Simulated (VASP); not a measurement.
# TiRh (P4/mmm) in VASP: a series of runs

The runs below take TiRh through single point, with r2SCAN.

All numbers are computed with VASP 6.6.1; they aren't measurements. Logs are shortened: lines on timing, memory, paths and dates and some standing lists are left out, and cuts for length are marked.

## Step 1: The cell of the first run

It takes space group P4/mmm (No. 123, tetragonal). The conventional cell has a = 2.913 Å, b = 2.913 Å, c = 3.183 Å, α = 90.00°, β = 90.00°, γ = 90.00°. Within 3.4 Å of Ti (site symmetry 4/mmm) lie 8 Rh at 2.60 Å and 6 Ti at 2.91 to 3.18 Å. Within 3.4 Å of Rh (site symmetry 4/mmm) lie 8 Ti at 2.60 Å and 6 Rh at 2.91 to 3.18 Å.

## Step 2: Single point, r2SCAN (strain -0.025 along x and y, -0.050 along z)

POSCAR

```
TiRh
1.0
    2.9133000000      0.0000000000      0.0000000000
    0.0000000000      2.9133000000      0.0000000000
    0.0000000000      0.0000000000      3.1825000000
Ti Rh
1 1
Direct
    0.5000000000      0.5000000000      0.5000000000
    0.0000000000      0.0000000000      0.0000000000
```

INCAR.step1

```
SYSTEM = TiRh
  PREC = Accurate
  ENCUT = 520
  ISMEAR = 0
  SIGMA = 0.15
  LREAL = .False.
  LASPH = .True.
  NELM = 60
  NBANDS = 20
  GGA = PE
  ALGO = Normal
  EDIFF = 1E-4
  LWAVE = .True.
  LCHARG = .False.
```

INCAR.step2

```
SYSTEM = TiRh
  PREC = Accurate
  ENCUT = 520
  EDIFF = 1E-7
  ISMEAR = 0
  SIGMA = 0.15
  LREAL = .False.
  LASPH = .True.
  NELM = 60
  ALGO = Normal
  ISIF = 2
  LWAVE = .False.
  LCHARG = .False.
  METAGGA = R2SCAN
  LMIXTAU = .True.
  NBANDS = 20
  ISTART = 1
```

KPOINTS

```
Automatic mesh
0
Gamma
  16 16 14
  0 0 0
```

Potentials or basis: VASP PAW PBE potentials, release 64 (Ti_sv, Rh_pv).

Launch:

```sh
> cat potpaw_PBE.64/Ti_sv/POTCAR potpaw_PBE.64/Rh_pv/POTCAR > POTCAR
> cp INCAR.step1 INCAR
> mpirun -np 1 vasp_std > vasp.out
> cp INCAR.step2 INCAR
> mpirun -np 1 vasp_std > vasp.out
```

OUTCAR:

```text
SYSTEM = TiRh
   PREC = Accurate
   ENCUT = 520
   EDIFF = 1E-7
   ISMEAR = 0
   LREAL = .False.
   LASPH = .True.
   NELM = 60
   ISIF = 2
   METAGGA = R2SCAN
   ISTART = 1

 ion  position               nearest neighbor table
   1  0.500  0.500  0.500-   2 2.60   2 2.60   2 2.60   2 2.60   2 2.60   2 2.60   2 2.60   2 2.60

   2  0.000  0.000  0.000-   1 2.60   1 2.60   1 2.60   1 2.60   1 2.60   1 2.60   1 2.60   1 2.60

  LATTYP: Found a simple tetragonal cell.
 ALAT       =     2.9133000000
 C/A-ratio  =     1.0924038032

  Lattice vectors:

 A1 = (   2.9133000000,   0.0000000000,   0.0000000000)
 A2 = (   0.0000000000,   2.9133000000,   0.0000000000)
 A3 = (   0.0000000000,   0.0000000000,   3.1825000000)

Analysis of symmetry for initial positions (statically):
=====================================================================
 Subroutine PRICEL returns:
 Original cell was already a primitive cell.

 Routine SETGRP: Setting up the symmetry group for a
 simple tetragonal supercell.

 Subroutine GETGRP returns: Found 16 space group operations
 (whereof 16 operations were pure point group operations)
 out of a pool of 16 trial point group operations.

The static configuration has the point symmetry D_4h.

Analysis of symmetry for dynamics (positions and initial velocities):
=====================================================================
 Subroutine PRICEL returns:
 Original cell was already a primitive cell.

 Routine SETGRP: Setting up the symmetry group for a
 simple tetragonal supercell.

 Subroutine GETGRP returns: Found 16 space group operations
 (whereof 16 operations were pure point group operations)
 out of a pool of 16 trial point group operations.

The dynamic configuration has the point symmetry D_4h.

 Subroutine INISYM returns: Found 16 space group operations
 (whereof 16 operations are pure point group operations),
 and found     1 'primitive' translations

----------------------------------------------------------------------------------------

                                     Primitive cell

  volume of cell :      27.0109

  direct lattice vectors                    reciprocal lattice vectors
     2.913300000  0.000000000  0.000000000     0.343253355  0.000000000  0.000000000
     0.000000000  2.913300000  0.000000000     0.000000000  0.343253355  0.000000000
     0.000000000  0.000000000  3.182500000     0.000000000  0.000000000  0.314218382

  length of vectors
     2.913300000  2.913300000  3.182500000     0.343253355  0.343253355  0.314218382

  position of ions in fractional coordinates (direct lattice)
     0.500000000  0.500000000  0.500000000
     0.000000000  0.000000000  0.000000000

  ion indices of the primitive-cell ions
   primitive index   ion index
                 1           1
                 2           2

----------------------------------------------------------------------------------------

 KPOINTS: Automatic mesh

Automatic generation of k-mesh.
 Grid dimensions read from file:
 generate k-points for:   16   16   14

 Generating k-lattice:

  Cartesian coordinates                     Fractional coordinates (reciprocal lattice)
     0.021453335  0.000000000  0.000000000     0.062500000  0.000000000  0.000000000
     0.000000000  0.021453335  0.000000000     0.000000000  0.062500000  0.000000000
     0.000000000  0.000000000  0.022444170     0.000000000  0.000000000  0.071428571

  Length of vectors
     0.021453335  0.021453335  0.022444170

  Shift w.r.t. Gamma in fractional coordinates (k-lattice)
     0.000000000  0.000000000  0.000000000

 Subroutine IBZKPT returns following result:
 ===========================================

 Found    360 irreducible k-points:

 Following reciprocal coordinates:
            Coordinates               Weight
  0.000000  0.000000  0.000000      1.000000
  0.062500  0.000000  0.000000      4.000000
  0.125000  0.000000  0.000000      4.000000
  0.187500  0.000000  0.000000      4.000000
  0.250000  0.000000  0.000000      4.000000
  0.312500  0.000000  0.000000      4.000000
[... 16 lines left out ...]
  0.437500  0.125000  0.000000      8.000000
  0.500000  0.125000  0.000000      4.000000
 [... further k-points ...]
   k-points           NKPTS =    360   k-points in BZ     NKDIM =    360   number of bands    NBANDS=     20
   number of dos      NEDOS =    301   number of ions     NIONS =      2
   total plane-waves  NPLWV =  13824
   dimension x,y,z NGX =    24 NGY =   24 NGZ =   24
   dimension x,y,z NGXF=    48 NGYF=   48 NGZF=   48
   ions per type =               1   1
   NGX,Y,Z   is equivalent  to a cutoff of  13.70, 13.70, 12.54 a.u.
   NGXF,Y,Z  is equivalent  to a cutoff of  27.39, 27.39, 25.07 a.u.
 SYSTEM =  TiRh
   PREC   = accura    normal or accurate (medium, high low for compatibility)
   ISTART =      1    job   : 0-new  1-cont  2-samecut
   ICHARG =      0    charge: 1-file 2-atom 10-const
   ISPIN  =      1    spin polarized calculation?
   LNONCOLLINEAR =      F non collinear calculations
   LSORBIT =      F    spin-orbit coupling
   LASPH  =      T    aspherical Exc in radial PAW
   ENCUT  =  520.0 eV  38.22 Ry    6.18 a.u.   5.42  5.42  5.92*2*pi/ulx,y,z
   NELM   =     60;   NELMIN=  2; NELMDL=  0     # of ELM steps
   EDIFF  = 0.1E-06   stopping-criterion for ELM
   LREAL  =      F    real-space projection
   EDIFFG = 0.1E-05   stopping-criterion for IOM
   NSW    =      0    number of steps for IOM
   IBRION =     -1    ionic relax: 0-MD 1-quasi-New 2-CG
   NFREE  =      0    steps in history (QN), initial steepest desc. (CG)
   ISIF   =      2    stress and relaxation
   ISYM   =      2    0-nonsym 1-usesym 2-fastsym
   POTIM  = 0.5000    time-step for ionic-motion
   TEBEG  =    0.0;   TEEND  =   0.0 temperature during run
   PSTRESS=    0.0 pullay stress
   NELECT =      27.0000    total number of electrons
   NUPDOWN=      -1.0000    fix difference up-down
   EMIN   =  10.00;   EMAX   =-10.00  energy-range for DOS
   EFERMI =   0.00;   METHOD = LEGACY
   ISMEAR =     0;   SIGMA  =   0.15  broadening in eV -4-tet -1-fermi 0-gaus
   EFERMI_NEDOS =   21; number of points for ismear=-14 and -15
   IALGO  =     38    algorithm
   IMIX   =      4    mixing-type and parameters
     AMIX     =   0.40;   BMIX     =  1.00
     AMIX_MAG =   1.60;   BMIX_MAG =  1.00
  volume/ion in A,a.u.               =      13.51        91.14
  Fermi-wavevector in a.u.,A,eV,Ry     =   1.636879  3.093252 36.455064  2.679372
  Thomas-Fermi vector in A             =   2.728112
   LORBIT       =      0    0 simple, 1 ext, 2 COOP (PROOUT), +10 PAW based schemes
   METAGGA = R2SCAN    functional components
   LHFCALC =     F    Hartree Fock is set to
   AEXX    =    0.0000 exact exchange contribution
   IVDW    =     0    specifies the selected vdW correction
   LEPSILON=     F    determine dielectric tensor
   LRPA    =     F    only Hartree local field effects (RPA)
 non-spin polarized calculation
 Gauss-broadening in eV      SIGMA  =   0.15
  energy-cutoff  :      520.00
  volume of cell :       27.01
 maximum number of plane-waves:       748
 NGX is ok and might be reduce to    24
   NGX = 11   NGY = 11   NGZ = 11

 number of electron      27.0000000 magnetization

 Free energy of the ion-electron system (eV)
  ---------------------------------------------------
  ext. energy  EPLUGINS =         0.00000000
  ---------------------------------------------------
  free energy    TOTEN  =       -38.51688740 eV

  energy without entropy =      -38.49101583  energy(sigma->0) =      -38.50395162

 E-fermi :  12.4067     XC(G=0): -14.6029

 val. band max:       12.4059846341   @ k =   0.5000   0.1250   0.4286
 cond. band min:      12.4068569549   @ k =   0.5000   0.0625   0.3571
 fundamental gap:      0.0008723208
 Fermi energy:        12.4066652045

 k-point     1 :       0.0000    0.0000    0.0000
  band No.  band energies     occupation
      1     -47.4376      2.00000
      2     -36.2251      2.00000
      3     -36.1835      2.00000
      4     -36.1835      2.00000
      5     -22.5678      2.00000
      6     -22.4615      2.00000
[... 12 lines left out ...]
     19      20.2310      0.00000
     20      23.1333      0.00000

 k-point     2 :       0.0625    0.0000    0.0000
  band No.  band energies     occupation
      1     -47.4363      2.00000
      2     -36.2241      2.00000
      3     -36.1906      2.00000
      4     -36.1827      2.00000
      5     -22.5675      2.00000
      6     -22.4774      2.00000
[... 12 lines left out ...]
     19      20.5598      0.00000
     20      22.7635      0.00000

 k-point     3 :       0.1250    0.0000    0.0000
  band No.  band energies     occupation
      1     -47.4323      2.00000
      2     -36.2213      2.00000
      3     -36.2105      2.00000
      4     -36.1804      2.00000
      5     -22.5667      2.00000
      6     -22.5225      2.00000
[... 12 lines left out ...]
     19      21.4044      0.00000
     20      21.8216      0.00000

 k-point     4 :       0.1875    0.0000    0.0000
  band No.  band energies     occupation
      1     -47.4263      2.00000
      2     -36.2402      2.00000
      3     -36.2172      2.00000
      4     -36.1770      2.00000
      5     -22.5896      2.00000
      6     -22.5655      2.00000
[... 12 lines left out ...]
     19      20.6031      0.00000
     20      22.5487      0.00000

 k-point     5 :       0.2500    0.0000    0.0000
  band No.  band energies     occupation
      1     -47.4193      2.00000
      2     -36.2751      2.00000
      3     -36.2123      2.00000
      4     -36.1729      2.00000
      5     -22.6680      2.00000
      6     -22.5641      2.00000
[... 12 lines left out ...]
     19      19.3310      0.00000
     20      23.8613      0.00000

 k-point     6 :       0.3125    0.0000    0.0000
  band No.  band energies     occupation
      1     -47.4123      2.00000
      2     -36.3097      2.00000
      3     -36.2073      2.00000
      4     -36.1688      2.00000
      5     -22.7457      2.00000
      6     -22.5628      2.00000
[... 12 lines left out ...]
     19      18.1683      0.00000
     20      25.2664      0.00000

 k-point     7 :       0.3750    0.0000    0.0000
  band No.  band energies     occupation
      1     -47.4063      2.00000
      2     -36.3390      2.00000
      3     -36.2032      2.00000
      4     -36.1654      2.00000
      5     -22.8109      2.00000
      6     -22.5616      2.00000
[... 12 lines left out ...]
     19      17.2704      0.00000
     20      26.7016      0.00000
[... 277 lines left out ...]
 k-point    20 :       0.2500    0.1250    0.0000
  band No.  band energies     occupation
      1     -47.4131      2.00000
      2     -36.2738      2.00000
      3     -36.2089      2.00000
      4     -36.2013      2.00000
      5     -22.6611      2.00000
      6     -22.5602      2.00000
[... 12 lines left out ...]
     19      19.8753      0.00000
     20      24.2691      0.00000

 k-point    21 :       0.3125    0.1250    0.0000
  band No.  band energies     occupation
      1     -47.4058      2.00000
      2     -36.3091      2.00000
      3     -36.2042      2.00000
      4     -36.1980      2.00000
      5     -22.7362      2.00000
      6     -22.5577      2.00000
[... 12 lines left out ...]
     19      18.5939      0.00000
     20      25.5454      0.00000

 k-point    22 :       0.3750    0.1250    0.0000
  band No.  band energies     occupation
      1     -47.3996      2.00000
      2     -36.3388      2.00000
      3     -36.2002      2.00000
      4     -36.1952      2.00000
      5     -22.7994      2.00000
      6     -22.5556      2.00000
[... 12 lines left out ...]
     19      17.5246      0.00000
     20      26.6446      0.00000

 k-point    23 :       0.4375    0.1250    0.0000
  band No.  band energies     occupation
      1     -47.3954      2.00000
      2     -36.3586      2.00000
      3     -36.1975      2.00000
      4     -36.1933      2.00000
      5     -22.8413      2.00000
      6     -22.5542      2.00000
[... 12 lines left out ...]
     19      16.8266      0.00000
     20      27.5022      0.00000

 k-point    24 :       0.5000    0.1250    0.0000
  band No.  band energies     occupation
      1     -47.3939      2.00000
      2     -36.3656      2.00000
      3     -36.1965      2.00000
      4     -36.1927      2.00000
      5     -22.8560      2.00000
      6     -22.5538      2.00000
[... 12 lines left out ...]
     19      16.5936      0.00000
     20      28.0505      0.00000

 [... further k-points ...]
[... 5 lines left out ...]
  --------------------------------------------------------------------------------------
  -------------------------------------------------------------------------------------
  Total        3.5721535      3.5721535      4.3447066      0.0000000      0.0000000      0.0000000
  in kB      211.8858091    211.8858091    257.7105568      0.0000000      0.0000000      0.0000000
  external PRESSURE =     227.1607250 kB  Pullay stress =       0.0000000 kB

 VOLUME and BASIS-vectors are now :
 -----------------------------------------------------------------------------
  energy-cutoff  :      520.00
  volume of cell :       27.01
      direct lattice vectors                 reciprocal lattice vectors
     2.913300000  0.000000000  0.000000000     0.343253355  0.000000000  0.000000000
     0.000000000  2.913300000  0.000000000     0.000000000  0.343253355  0.000000000
     0.000000000  0.000000000  3.182500000     0.000000000  0.000000000  0.314218382

 POSITION                                       TOTAL-FORCE (eV/Angst)
 -----------------------------------------------------------------------------------
      1.45665      1.45665      1.59125         0.000000      0.000000      0.000000
      0.00000      0.00000      0.00000         0.000000      0.000000      0.000000
 -----------------------------------------------------------------------------------
    total drift:                                0.000000      0.000000     -0.000000

  FREE ENERGIE OF THE ION-ELECTRON SYSTEM (eV)
  ---------------------------------------------------
  free  energy   TOTEN  =       -38.5168874008 eV

  energy  without entropy=      -38.4910158319  energy(sigma->0) =      -38.50395162
```

Wall time 4.7 min (1 thread of Intel Xeon 6975P-C (Granite Rapids), shared host); peak memory 0.3 GiB.

What came out:

- Free energy: -38.5169 eV
- Pressure: 22.7 GPa
- Band gap on the k mesh: zero (an odd number of electrons rules out a gap without spin polarisation)

Caveat: the cell differs from its parent crystal (strain -0.025 along x and y, -0.050 along z); the cell stands under pressure; the PAW data sets were made with another functional, which shifts forces and pressure a little.

## Step 3: Single point, r2SCAN (strain -0.050 along x and y, +0.025 along z)

POSCAR

```
TiRh
1.0
    2.8386000000      0.0000000000      0.0000000000
    0.0000000000      2.8386000000      0.0000000000
    0.0000000000      0.0000000000      3.4337500000
Ti Rh
1 1
Direct
    0.5000000000      0.5000000000      0.5000000000
    0.0000000000      0.0000000000      0.0000000000
```

INCAR.step1

```
SYSTEM = TiRh
ALGO = Normal
EDIFF = 1E-4
ENCUT = 520
GGA = PE
ISMEAR = 0
LASPH = .TRUE.
LCHARG = .FALSE.
LREAL = .FALSE.
LWAVE = .TRUE.
NBANDS = 20
NELM = 60
PREC = Accurate
SIGMA = 0.15
```

INCAR.step2

```
SYSTEM = TiRh
ALGO = Normal
EDIFF = 1E-6
ENCUT = 520
ISIF = 2
ISMEAR = 0
ISTART = 1
LASPH = .TRUE.
LCHARG = .FALSE.
LMIXTAU = .TRUE.
LREAL = .FALSE.
LWAVE = .FALSE.
METAGGA = R2SCAN
NBANDS = 20
NELM = 60
PREC = Accurate
SIGMA = 0.15
```

KPOINTS

```
k-points
0
G
  16 16 14
  0 0 0
```

Potentials or basis: VASP PAW PBE potentials, release 64 (Ti_sv, Rh_pv).

Launch:

```sh
> cat potpaw_PBE.64/Ti_sv/POTCAR potpaw_PBE.64/Rh_pv/POTCAR > POTCAR
> cp INCAR.step1 INCAR
> mpirun -np 1 vasp_std > vasp.out
> cp INCAR.step2 INCAR
> mpirun -np 1 vasp_std > vasp.out
```

Wall time 5.3 min (1 thread of Intel Xeon 6975P-C (Granite Rapids), shared host); peak memory 0.32 GiB.

Results (log left out):

| Quantity | Value |
| --- | --- |
| Free energy | -38.5946 eV |
| Pressure | 15.7 GPa |
| Band gap on the k mesh | zero (an odd number of electrons rules out a gap without spin polarisation) |

Stress tensor (GPa, compression positive):
```
17.84  0.00  0.00
 0.00 17.84  0.00
 0.00  0.00 11.47
```

Levels at points of the mesh, in eV from the Fermi level:
| k point | band 11 | band 12 | band 13 | band 14 | band 15 | band 16 |
| --- | --- | --- | --- | --- | --- | --- |
| (0.00, 0.00, 0.00) | -2.63 | -2.63 | -1.44 | 0.16 | 1.71 | 3.15 |
| (0.50, 0.00, 0.00) | -3.17 | -2.51 | -1.72 | -0.83 | -0.48 | 1.04 |
| (0.50, 0.50, 0.00) | -4.94 | 0.16 | 1.38 | 2.24 | 2.24 | 2.94 |
| (0.00, 0.00, 0.50) | -2.21 | -2.21 | -1.42 | -1.13 | -0.99 | 1.33 |
| (0.50, 0.00, 0.50) | -3.08 | -1.90 | 0.66 | 0.68 | 0.68 | 0.73 |
| (0.50, 0.50, 0.50) | -2.44 | -1.50 | -1.50 | -1.17 | 0.18 | 2.65 |

Caveat: the cell differs from its parent crystal (strain -0.050 along x and y, +0.025 along z); the stress differs along the axes, from 11 to 18 GPa; the PAW data sets were made with another functional, which shifts forces and pressure a little.

## Step 4: Single point, r2SCAN (strain -0.025 along x and y, -0.025 along z)

POSCAR

```
TiRh
1.0
    2.9133000000      0.0000000000      0.0000000000
    0.0000000000      2.9133000000      0.0000000000
    0.0000000000      0.0000000000      3.2662500000
Ti Rh
1 1
Direct
    0.5000000000      0.5000000000      0.5000000000
    0.0000000000      0.0000000000      0.0000000000
```

INCAR.step1

```
ALGO = Normal
EDIFF = 1E-4
ENCUT = 520
GGA = PE
ISMEAR = 0
LASPH = T
LCHARG = F
LREAL = F
LWAVE = T
NBANDS = 20
NELM = 80
PREC = Accurate
SIGMA = 0.15
```

INCAR.step2

```
ALGO = Normal
EDIFF = 1E-6
ENCUT = 520
ISIF = 2
ISMEAR = 0
ISTART = 1
LASPH = T
LCHARG = F
LMIXTAU = T
LREAL = F
LWAVE = F
METAGGA = R2SCAN
NBANDS = 20
NELM = 80
PREC = Accurate
SIGMA = 0.15
```

KPOINTS

```
k-points
0
Gamma
  16 16 14
```

Launch:

```sh
> cat potpaw_PBE.64/Ti_sv/POTCAR potpaw_PBE.64/Rh_pv/POTCAR > POTCAR
> cp INCAR.step1 INCAR
> mpirun -np 1 vasp_std > vasp.out
> cp INCAR.step2 INCAR
> mpirun -np 1 vasp_std > vasp.out
```

It took 3.1 min on 1 thread of Intel Xeon 6975P-C (Granite Rapids), shared host; peak memory 0.31 GiB.

Results (log left out):

| Property | Result |
| --- | --- |
| Free energy | -38.6122 eV |
| Pressure | 15.3 GPa |
| Band gap on the k mesh | zero (an odd number of electrons rules out a gap without spin polarisation) |

Stress tensor (GPa, compression positive):
```
14.39  0.00  0.00
 0.00 14.39  0.00
 0.00  0.00 17.01
```

Levels at points of the mesh, in eV from the Fermi level:
| k point | band 11 | band 12 | band 13 | band 14 | band 15 | band 16 |
| --- | --- | --- | --- | --- | --- | --- |
| (0.00, 0.00, 0.00) | -2.88 | -2.88 | -2.11 | 0.37 | 1.44 | 2.89 |
| (0.50, 0.00, 0.00) | -3.60 | -2.92 | -2.03 | -1.13 | -0.28 | 0.67 |
| (0.50, 0.50, 0.00) | -4.87 | -0.45 | 0.81 | 1.47 | 1.47 | 2.28 |
| (0.00, 0.00, 0.50) | -2.69 | -2.69 | -1.67 | -1.52 | -0.50 | 0.84 |
| (0.50, 0.00, 0.50) | -3.70 | -1.54 | 0.17 | 0.49 | 0.55 | 0.89 |
| (0.50, 0.50, 0.50) | -2.39 | -1.85 | -1.85 | -1.17 | -0.42 | 2.63 |

Caveat: the cell differs from its parent crystal (strain -0.025 along x and y, -0.025 along z); the cell stands under pressure; the PAW data sets were made with another functional, which shifts forces and pressure a little.

## Step 5: Overview

| cell | gap on the mesh (eV) | pressure (GPa) |
| --- | --- | --- |
| a = 2.913, b = 2.913, c = 3.183 Å, 2 atoms | none | 22.7 |
| a = 2.839, b = 2.839, c = 3.434 Å, 2 atoms | none | 15.7 |
| a = 2.913, b = 2.913, c = 3.266 Å, 2 atoms | none | 15.3 |

Alike in all rows: task single point; level r2SCAN; potentials or basis VASP PAW PBE potentials, release 64 (Ti_sv, Rh_pv); no spin polarisation; k mesh 16 × 16 × 14; cutoff (eV) 520; smearing gaussian 0.15 eV.

Caveats: the PAW data sets were made with another functional, which shifts forces and pressure a little; the cell stands under pressure (at least some runs); the stress differs along the axes, from 11 to 18 GPa (at least some runs).

Total energies depend on the potentials used, so only differences within one code and one set of settings carry meaning.
